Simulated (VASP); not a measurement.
# HgTe (Cm) in VASP: single point with PBEsol

Aim: the single point of HgTe with PBEsol.

Everything below comes from runs of VASP 6.6.1. Logs are shortened: lines on timing, memory, paths and dates and some standing lists are left out, and cuts for length are marked.

**1. The cell of the first run**

It takes space group Cm (No. 8, monoclinic). The conventional cell has a = 7.791 Å, b = 4.344 Å, c = 4.518 Å, α = 90.00°, β = 124.15°, γ = 90.00°. Hg (site symmetry m) has 6 Te at 2.73 to 3.73 Å within 3.8 Å. Within 3.8 Å of Te (site symmetry m) lie 6 Hg at 2.73 to 3.73 Å.

**2. Single point, PBEsol (strained and its atoms moved)**

Input file INCAR:

```
PREC = Accurate
ENCUT = 520
EDIFF = 1E-7
ISMEAR = 0
SIGMA = 0.1
LREAL = F
LASPH = T
NELM = 60
ALGO = Normal
ISIF = 2
LWAVE = F
LCHARG = T
GGA = PS
LELF = T
LVHAR = T
NBANDS = 16
```

Input file KPOINTS:

```
regular mesh
0
Gamma
  10 10 10
```

Input file POSCAR:

```
HgTe
1.0
    0.0868977841      3.2496201790      3.1585067446
    3.1946936406      0.0507108882      3.1946936406
    3.1585067447      3.2496201790      0.0868977841
Hg Te
1 1
Direct
   -0.0385342601      0.0203522134     -0.0385342601
    0.5385342601      0.4796477866      0.5385342601
```

Potentials or basis: VASP PAW PBE potentials, release 64 (Hg, Te).

Started as:

```
$ cat potpaw_PBE.64/Hg/POTCAR potpaw_PBE.64/Te/POTCAR > POTCAR
$ mpirun -np 1 vasp_std > vasp.out
```

OUTCAR:

```text
PREC = Accurate
   ENCUT = 520
   EDIFF = 1E-7
   ISMEAR = 0
   LREAL = F
   LASPH = T
   NELM = 60
   ISIF = 2
   GGA = PS

 ion  position               nearest neighbor table
   1  0.961  0.020  0.961-   2 2.73   2 3.05   2 3.05   2 3.30   2 3.30   2 3.73
   2  0.539  0.480  0.539-   1 2.73   1 3.05   1 3.05   1 3.30   1 3.30   1 3.73

  LATTYP: Found a base centered monoclinic cell.
 ALAT       =     7.7911063206
 B/A-ratio  =     0.5575473972
 C/A-ratio  =     0.5799258122
 COS(beta)  =    -0.5614320584

  Lattice vectors:

 A1 = (  -0.0361868959,   3.1989092908,  -3.1077958565)
 A2 = (  -3.1077958565,   3.1989092908,  -0.0361868960)
 A3 = (   3.1946936406,   0.0507108882,   3.1946936406)

Analysis of symmetry for initial positions (statically):
=====================================================================
 Subroutine PRICEL returns:
 Original cell was already a primitive cell.

 Routine SETGRP: Setting up the symmetry group for a
 base centered monoclinic supercell.

 Subroutine GETGRP returns: Found  2 space group operations
 (whereof  2 operations were pure point group operations)
 out of a pool of  4 trial point group operations.

The static configuration has the point symmetry C_1h.

Analysis of symmetry for dynamics (positions and initial velocities):
=====================================================================
 Subroutine PRICEL returns:
 Original cell was already a primitive cell.

 Routine SETGRP: Setting up the symmetry group for a
 base centered monoclinic supercell.

 Subroutine GETGRP returns: Found  2 space group operations
 (whereof  2 operations were pure point group operations)
 out of a pool of  4 trial point group operations.

The dynamic configuration has the point symmetry C_1h.

 Subroutine INISYM returns: Found  2 space group operations
 (whereof  2 operations are pure point group operations),
 and found     1 'primitive' translations

----------------------------------------------------------------------------------------

                                     Primitive cell

  volume of cell :      63.2706

  direct lattice vectors                    reciprocal lattice vectors
     0.086897784  3.249620179  3.158506745    -0.164012073  0.155093475  0.161550201
     3.194693641  0.050710888  3.194693641     0.157760005 -0.157555347  0.157760005
     3.158506745  3.249620179  0.086897784     0.161550201  0.155093475 -0.164012073

  length of vectors
     4.532521085  4.518263661  4.532521085     0.277583165  0.273130236  0.277583165

[... 81 lines left out ...]
   LREAL  =      F    real-space projection
   EDIFFG = 0.1E-05   stopping-criterion for IOM
   NSW    =      0    number of steps for IOM
   IBRION =     -1    ionic relax: 0-MD 1-quasi-New 2-CG
   NFREE  =      0    steps in history (QN), initial steepest desc. (CG)
   ISIF   =      2    stress and relaxation
   ISYM   =      2    0-nonsym 1-usesym 2-fastsym
   POTIM  = 0.5000    time-step for ionic-motion
   TEBEG  =    0.0;   TEEND  =   0.0 temperature during run
   PSTRESS=    0.0 pullay stress
   NELECT =      18.0000    total number of electrons
   NUPDOWN=      -1.0000    fix difference up-down
   EMIN   =  10.00;   EMAX   =-10.00  energy-range for DOS
   EFERMI =   0.00;   METHOD = LEGACY
   ISMEAR =     0;   SIGMA  =   0.10  broadening in eV -4-tet -1-fermi 0-gaus
   EFERMI_NEDOS =   21; number of points for ismear=-14 and -15
   IALGO  =     38    algorithm
   IMIX   =      4    mixing-type and parameters
     AMIX     =   0.40;   BMIX     =  1.00
     AMIX_MAG =   1.60;   BMIX_MAG =  1.00
  volume/ion in A,a.u.               =      31.64       213.49
  Fermi-wavevector in a.u.,A,eV,Ry     =   1.076709  2.034686 15.773273  1.159303
  Thomas-Fermi vector in A             =   2.212601
   LORBIT       =      0    0 simple, 1 ext, 2 COOP (PROOUT), +10 PAW based schemes
   GGA     = PS    functional components
   LHFCALC =     F    Hartree Fock is set to
   AEXX    =    0.0000 exact exchange contribution
   IVDW    =     0    specifies the selected vdW correction
   LEPSILON=     F    determine dielectric tensor
   LRPA    =     F    only Hartree local field effects (RPA)
 non-spin polarized calculation
 Gauss-broadening in eV      SIGMA  =   0.10
  energy-cutoff  :      520.00
  volume of cell :       63.27
 maximum number of plane-waves:      1718
 NGX is ok and might be reduce to    36
   NGX = 17   NGY = 17   NGZ = 17

 number of electron      18.0000001 magnetization

 Free energy of the ion-electron system (eV)
  ---------------------------------------------------
  ext. energy  EPLUGINS =         0.00000000
  ---------------------------------------------------
  free energy    TOTEN  =        -3.93689809 eV

  energy without entropy =       -3.92996817  energy(sigma->0) =       -3.93343313

 E-fermi :   3.0537     XC(G=0):  -9.4936

 val. band max:        3.0462508328   @ k =   0.4000   0.3000  -0.0000
 cond. band min:       3.0606172774   @ k =   0.3000   0.4000  -0.0000
 fundamental gap:      0.0143664446
 Fermi energy:         3.0536929485

 k-point     1 :       0.0000    0.0000    0.0000
  band No.  band energies     occupation
      1      -8.4028      2.00000
      2      -3.5944      2.00000
      3      -3.3702      2.00000
      4      -3.3658      2.00000
      5      -3.2495      2.00000
      6      -3.2354      2.00000
[... 433 lines left out ...]
      3      -3.4550      2.00000
      4      -3.3415      2.00000
      5      -3.1527      2.00000
      6      -3.1337      2.00000
[... 8 lines left out ...]
     15      12.9479      0.00000
     16      13.9326      0.00000

 [... further k-points ...]

------------------------ aborting loop because EDIFF is reached ----------------------------------------

  FORCE on cell =-STRESS in cart. coord.  units (eV):
  Direction    XX          YY          ZZ          XY          YZ          ZX
  --------------------------------------------------------------------------------------
  -------------------------------------------------------------------------------------
  Total       -2.0131569      0.5997897     -2.0131569     -0.1605505     -0.1605504     -0.1709364
  in kB      -50.9784453     15.1882574    -50.9784453     -4.0655623     -4.0655602     -4.3285613
  external PRESSURE =     -28.9228777 kB  Pullay stress =       0.0000000 kB

 VOLUME and BASIS-vectors are now :
 -----------------------------------------------------------------------------
  energy-cutoff  :      520.00
  volume of cell :       63.27
      direct lattice vectors                 reciprocal lattice vectors
     0.086897784  3.249620179  3.158506745    -0.164012073  0.155093475  0.161550201
     3.194693641  0.050710888  3.194693641     0.157760005 -0.157555347  0.157760005
     3.158506745  3.249620179  0.086897784     0.161550201  0.155093475 -0.164012073

 POSITION                                       TOTAL-FORCE (eV/Angst)
 -----------------------------------------------------------------------------------
      3.18536      6.24983      3.18536        -0.038739      0.569645     -0.038739
      3.28009      3.52439      3.28009         0.038739     -0.569645      0.038739
 -----------------------------------------------------------------------------------
    total drift:                                0.000185     -0.000387      0.000185

  FREE ENERGIE OF THE ION-ELECTRON SYSTEM (eV)
  ---------------------------------------------------
  free  energy   TOTEN  =        -3.9368980945 eV

  energy  without entropy=       -3.9299681655  energy(sigma->0) =       -3.93343313
```

It took 2.8 min on 1 thread of AMD EPYC 9R45 (Zen 5), shared host; peak memory 0.4 GiB.

Results:

| Quantity | Value |
| --- | --- |
| Free energy | -3.9369 eV |
| Pressure | -2.9 GPa |
| Largest force | 0.572 eV/Å |
| Band gap on the k mesh | zero (bands 9 and 10 overlap by 1.76 eV) |

Forces on the atoms (eV/Å):
```
Hg  -0.039  0.570 -0.039
Te   0.039 -0.570  0.039
```

Caveat: the cell differs from its parent crystal (strained and its atoms moved); the PAW data sets were made with another functional, which shifts forces and pressure a little; spin-orbit coupling is left out, which moves the levels of the heavy elements.
